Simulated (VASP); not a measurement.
# NaSnPCO7 (P2_1/m) in VASP: electric field gradients with r2SCAN

Aim: the electric field gradients of NaSnPCO7 with r2SCAN.

All numbers are computed with VASP 6.6.1; they aren't measurements. Logs are shortened: lines on timing, memory, paths and dates and some standing lists are left out, and cuts for length are marked.

### 1 The cell of the first run

Symmetry: P2_1/m, No. 11, monoclinic system. Conventional cell: a = 5.332 Å, b = 6.588 Å, c = 8.793 Å, α = 90.00°, β = 91.74°, γ = 90.00°. Within 3.1 Å of Na (site symmetry m) lie 6 O at 2.28 to 3.00 Å and 2 C at 2.81 to 3.00 Å and 1 P at 3.04 Å. Sn (site symmetry m) has 6 O at 2.03 to 2.12 Å and 1 C at 2.56 Å within 2.7 Å. Within 2.1 Å of P (site symmetry m) lie 4 O at 1.54 to 1.55 Å. Within 1.7 Å of C (site symmetry m) lie 3 O at 1.24 to 1.35 Å. O (site symmetry m) has 1 C at 1.24 Å within 1.7 Å. Within 1.8 Å of O (site symmetry m) lie 1 C at 1.35 Å. Within 1.8 Å of O (site symmetry m) lie 1 C at 1.34 Å. O (site symmetry 1) has 1 P at 1.55 Å and 1 Sn at 2.08 Å within 2.1 Å.

### 2 Electric field gradients, r2SCAN

Input file POSCAR:

```
NaSnPCO7
1.0
    5.3319400000      0.0000000000      0.0000000000
    0.0000000000      6.5877690000      0.0000000000
   -0.2670500000      0.0000000000      8.7884710000
Na Sn P C O
2 2 2 2 14
Direct
    0.2293190000      0.2500000000      0.0854730000
    0.7706810000      0.7500000000      0.9145270000
    0.2196170000      0.7500000000      0.3322090000
    0.7803830000      0.2500000000      0.6677910000
    0.2754370000      0.2500000000      0.4305410000
    0.7245630000      0.7500000000      0.5694590000
    0.2971780000      0.7500000000      0.0462900000
    0.7028220000      0.2500000000      0.9537100000
    0.6672420000      0.2500000000      0.0923570000
    0.0676610000      0.7500000000      0.1061210000
    0.4796070000      0.7500000000      0.1539280000
    0.2117790000      0.0661860000      0.3259260000
    0.2117790000      0.4338140000      0.3259260000
    0.8723840000      0.7500000000      0.4217960000
    0.5594030000      0.2500000000      0.4749400000
    0.4405970000      0.7500000000      0.5250600000
    0.1276160000      0.2500000000      0.5782040000
    0.7882210000      0.5661860000      0.6740740000
    0.7882210000      0.9338140000      0.6740740000
    0.5203930000      0.2500000000      0.8460720000
    0.9323390000      0.2500000000      0.8938790000
    0.3327580000      0.7500000000      0.9076430000
```

Input file INCAR.step1:

```
SYSTEM = NaSnPCO7
PREC = Accurate ; ENCUT = 970
ISMEAR = -1 ; SIGMA = 0.02
LREAL = Auto ; LASPH = .TRUE.
NELM = 120 ; NBANDS = 91
GGA = PE ; ALGO = Normal
EDIFF = 1E-5 ; LWAVE = .TRUE.
LCHARG = .FALSE. ; GGA_COMPAT = .FALSE.
```

Input file INCAR.step2:

```
SYSTEM = NaSnPCO7
PREC = Accurate ; ENCUT = 970
EDIFF = 1E-7 ; ISMEAR = -1
SIGMA = 0.02 ; LREAL = Auto
LASPH = .TRUE. ; NELM = 120
ALGO = Normal ; ISIF = 2
LWAVE = .FALSE. ; LCHARG = .FALSE.
METAGGA = R2SCAN ; LMIXTAU = .TRUE.
LEFG = .TRUE. ; NBANDS = 91
ISTART = 1 ; GGA_COMPAT = .FALSE.
```

Input file KPOINTS:

```
Automatic mesh
0
G
  4 3 3
  0 0 0
```

Potentials or basis: VASP PAW PBE potentials, release 64 (Na_sv, Sn_d, P, C, O).

Run with:

```bash
$ cat potpaw_PBE.64/Na_sv/POTCAR potpaw_PBE.64/Sn_d/POTCAR potpaw_PBE.64/P/POTCAR potpaw_PBE.64/C/POTCAR potpaw_PBE.64/O/POTCAR > POTCAR
$ cp INCAR.step1 INCAR
$ mpirun -np 1 vasp_std > vasp.out
$ cp INCAR.step2 INCAR
$ mpirun -np 1 vasp_std > vasp.out
```

OUTCAR:

```text
SYSTEM = NaSnPCO7
   PREC = Accurate
   ENCUT = 970
   EDIFF = 1E-7
   ISMEAR = -1
   LREAL = Auto
   LASPH = .TRUE.
   NELM = 120
   ISIF = 2
   METAGGA = R2SCAN
   ISTART = 1

 ion  position               nearest neighbor table
   1  0.229  0.250  0.085-
   2  0.771  0.750  0.915-
   3  0.220  0.750  0.332-  14 2.03  16 2.04  12 2.08  13 2.08  10 2.12  11 2.12   7 2.56   6 3.36

   4  0.780  0.250  0.668-  17 2.03  15 2.04  18 2.08  19 2.08  21 2.12  20 2.12   8 2.56   5 3.36

   5  0.275  0.250  0.431-  17 1.54  13 1.55  12 1.55  15 1.55   4 3.36
   6  0.725  0.750  0.569-  14 1.54  18 1.55  19 1.55  16 1.55   3 3.36
   7  0.297  0.750  0.046-  22 1.24  11 1.34  10 1.35   3 2.56
   8  0.703  0.250  0.954-   9 1.24  20 1.34  21 1.35   4 2.56
   9  0.667  0.250  0.092-   8 1.24
  10  0.068  0.750  0.106-   7 1.35   3 2.12
  11  0.480  0.750  0.154-   7 1.34   3 2.12
  12  0.212  0.066  0.326-   5 1.55   3 2.08
  13  0.212  0.434  0.326-   5 1.55   3 2.08
  14  0.872  0.750  0.422-   6 1.54   3 2.03
  15  0.559  0.250  0.475-   5 1.55   4 2.04
  16  0.441  0.750  0.525-   6 1.55   3 2.04
  17  0.128  0.250  0.578-   5 1.54   4 2.03
  18  0.788  0.566  0.674-   6 1.55   4 2.08
  19  0.788  0.934  0.674-   6 1.55   4 2.08
  20  0.520  0.250  0.846-   8 1.34   4 2.12
  21  0.932  0.250  0.894-   8 1.35   4 2.12
  22  0.333  0.750  0.908-   7 1.24

  LATTYP: Found a simple monoclinic cell.
 ALAT       =     5.3319400000
 B/A-ratio  =     1.2355294696
 C/A-ratio  =     1.6490296980
 COS(beta)  =    -0.0303723819

  Lattice vectors:

 A1 = (   5.3319400000,   0.0000000000,   0.0000000000)
 A2 = (   0.0000000000,   6.5877690000,   0.0000000000)
 A3 = (  -0.2670500000,   0.0000000000,   8.7884710000)

Analysis of symmetry for initial positions (statically):
=====================================================================
 Subroutine PRICEL returns:
 Original cell was already a primitive cell.

 Routine SETGRP: Setting up the symmetry group for a
[... 209 lines left out ...]
      3     -22.3714      2.00000
      4     -22.3567      2.00000
      5     -21.8741      2.00000
      6     -21.6691      2.00000
[... 1235 lines left out ...]
     85       9.6869      0.00000
     86      10.0094      0.00000
 [bands above 86 left out]

------------------------ aborting loop because EDIFF is reached ----------------------------------------

  FORCE on cell =-STRESS in cart. coord.  units (eV):
  Direction    XX          YY          ZZ          XY          YZ          ZX
  --------------------------------------------------------------------------------------
  -------------------------------------------------------------------------------------
  Total       -8.8811514     -7.6488644     -9.9134150      0.0000000      0.0000000      0.2983767
  in kB      -46.0938430    -39.6981809    -51.4513682      0.0000000      0.0000000      1.5485974
  external PRESSURE =     -45.7477973 kB  Pullay stress =       0.0000000 kB

 VOLUME and BASIS-vectors are now :
 -----------------------------------------------------------------------------
  energy-cutoff  :      970.00
  volume of cell :      308.70
      direct lattice vectors                 reciprocal lattice vectors
     5.331940000  0.000000000  0.000000000     0.187548997  0.000000000  0.005698939
     0.000000000  6.587769000  0.000000000     0.000000000  0.151796458  0.000000000
    -0.267050000  0.000000000  8.788471000     0.000000000  0.000000000  0.113785435

 POSITION                                       TOTAL-FORCE (eV/Angst)
 -----------------------------------------------------------------------------------
      1.19989      1.64694      0.75118        -0.049104      0.000000     -0.028056
      3.86500      4.94083      8.03729         0.049104      0.000000      0.028056
      1.08227      4.94083      2.91961        -0.009537      0.000000     -0.083061
      3.98262      1.64694      5.86886         0.009537      0.000000      0.083061
      1.35364      1.64694      3.78380         0.032407      0.000000     -0.106766
      3.71125      4.94083      5.00467        -0.032407      0.000000      0.106766
[... 14 lines left out ...]
      4.73247      1.64694      7.85583        -0.488191      0.000000     -0.185052
      1.53186      4.94083      7.97679        -0.064760      0.000000      0.544192
 -----------------------------------------------------------------------------------
    total drift:                               -0.000000      0.000000      0.000000

  FREE ENERGIE OF THE ION-ELECTRON SYSTEM (eV)
  ---------------------------------------------------
  free  energy   TOTEN  =      -221.1999025079 eV

  energy  without entropy=     -221.1999025079  energy(sigma->0) =     -221.19990251

 Electric field gradients (V/A^2)
---------------------------------------------------------------------
 ion       V_xx      V_yy      V_zz      V_xy      V_xz      V_yz
---------------------------------------------------------------------
   1      -9.647    18.803    -9.155     0.000    -8.514     0.000
   2      -9.647    18.803    -9.155    -0.000    -8.514    -0.000
   3       7.990    32.303   -40.293    -0.000     8.955    -0.000
   4       7.990    32.303   -40.293     0.000     8.955    -0.000
   5       1.973    -0.958    -1.015     0.000     0.591     0.000
   6       1.973    -0.958    -1.015     0.000     0.591     0.000
[... 14 lines left out ...]
  21      57.884   -64.665     6.781     0.000   -82.618     0.000
  22    -120.643    27.747    92.896    -0.000   -44.616     0.000
---------------------------------------------------------------------

 Electric field gradients after diagonalization (V/A^2)
 (convention: |V_zz| > |V_xx| > |V_yy|)
----------------------------------------------------------------------
 ion       V_xx      V_yy      V_zz     asymmetry (V_yy - V_xx)/ V_zz
----------------------------------------------------------------------
   1     -17.919    -0.884    18.803       0.906
   2     -17.919    -0.884    18.803       0.906
   3      32.303     9.597   -41.901       0.542
   4      32.303     9.597   -41.901       0.542
   5      -1.128    -0.958     2.085       0.082
   6      -1.128    -0.958     2.085       0.082
[... 14 lines left out ...]
  21     -64.665   -54.147   118.812       0.089
  22     101.843    27.747  -129.590       0.572
----------------------------------------------------------------------

           NMR quadrupolar parameters

 Cq : quadrupolar parameter    Cq=e*Q*V_zz/h
 eta: asymmetry parameters     (V_yy - V_xx)/ V_zz
 Q  : nuclear electric quadrupole moment in mb (millibarn)
----------------------------------------------------------------------
 ion       Cq(MHz)       eta       Q (mb)
----------------------------------------------------------------------
   1       0.045       0.906       1.000
   2       0.045       0.906       1.000
   3      -0.101       0.542       1.000
   4      -0.101       0.542       1.000
   5       0.005       0.082       1.000
   6       0.005       0.082       1.000
[... 14 lines left out ...]
  21       0.287       0.089       1.000
  22      -0.313       0.572       1.000
----------------------------------------------------------------------
```

Wall time 2 h (1 thread of Intel Xeon Platinum 8259CL at 2.50GHz (Skylake/Cascade Lake), shared host); peak memory 1.2 GiB.

Results:

* Free energy: -221.1999 eV
* Pressure: -4.6 GPa
* Largest force: 0.569 eV/Å
* Band gap on the k mesh: 3.75 eV
* Largest electric field gradient by atom: Na +18.8; Sn -41.9; P +2.1; C +33.7; O -129.6, +118.8, +119.6, +115.4, +121.9, +122.1 (each value once) V/Å²

Forces on the atoms (eV/Å):
```
Na  -0.049  0.000 -0.028
Na   0.049  0.000  0.028
Sn  -0.010  0.000 -0.083
Sn   0.010  0.000  0.083
P    0.032  0.000 -0.107
P   -0.032  0.000  0.107
C    0.002  0.000  0.041
C   -0.002  0.000 -0.041
O    0.065  0.000 -0.544
O    0.488  0.000  0.185
O   -0.500  0.000 -0.105
O    0.211  0.177  0.472
O    0.211 -0.177  0.472
O    0.000  0.000  0.569
O   -0.474  0.000  0.159
O    0.474  0.000 -0.159
O    0.000  0.000 -0.569
O   -0.211  0.177 -0.472
O   -0.211 -0.177 -0.472
O    0.500  0.000  0.105
O   -0.488  0.000 -0.185
O   -0.065  0.000  0.544
```

Electric field gradients, principal values (V/Å²):
| atom | least | middle | greatest (by size) |
| --- | --- | --- | --- |
| 1 Na | -0.884 | -17.919 | 18.803 |
| 2 Na | -0.884 | -17.919 | 18.803 |
| 3 Sn | 9.597 | 32.303 | -41.901 |
| 4 Sn | 9.597 | 32.303 | -41.901 |
| 5 P | -0.958 | -1.128 | 2.085 |
| 6 P | -0.958 | -1.128 | 2.085 |
| 7 C | -3.861 | -29.861 | 33.722 |
| 8 C | -3.861 | -29.861 | 33.722 |
| 9 O | 27.747 | 101.843 | -129.590 |
| 10 O | -54.147 | -64.665 | 118.812 |
| 11 O | -52.656 | -66.918 | 119.575 |
| 12 O | -35.136 | -80.307 | 115.443 |
| 13 O | -35.136 | -80.307 | 115.443 |
| 14 O | -45.134 | -76.745 | 121.879 |
| 15 O | -41.685 | -80.414 | 122.099 |
| 16 O | -41.685 | -80.414 | 122.099 |
| 17 O | -45.134 | -76.745 | 121.879 |
| 18 O | -35.136 | -80.307 | 115.443 |
| 19 O | -35.136 | -80.307 | 115.443 |
| 20 O | -52.656 | -66.918 | 119.575 |
| 21 O | -54.147 | -64.665 | 118.812 |
| 22 O | 27.747 | 101.843 | -129.590 |

Caveat: the cell stands under tension; without QUAD_EFG the Cq values of the log hold for a quadrupole moment of 1 mb, not for the nuclei; the PAW data sets were made with another functional, which shifts forces and pressure a little; spin-orbit coupling is left out, which moves the levels of the heavy elements. A k mesh can miss the band edges.
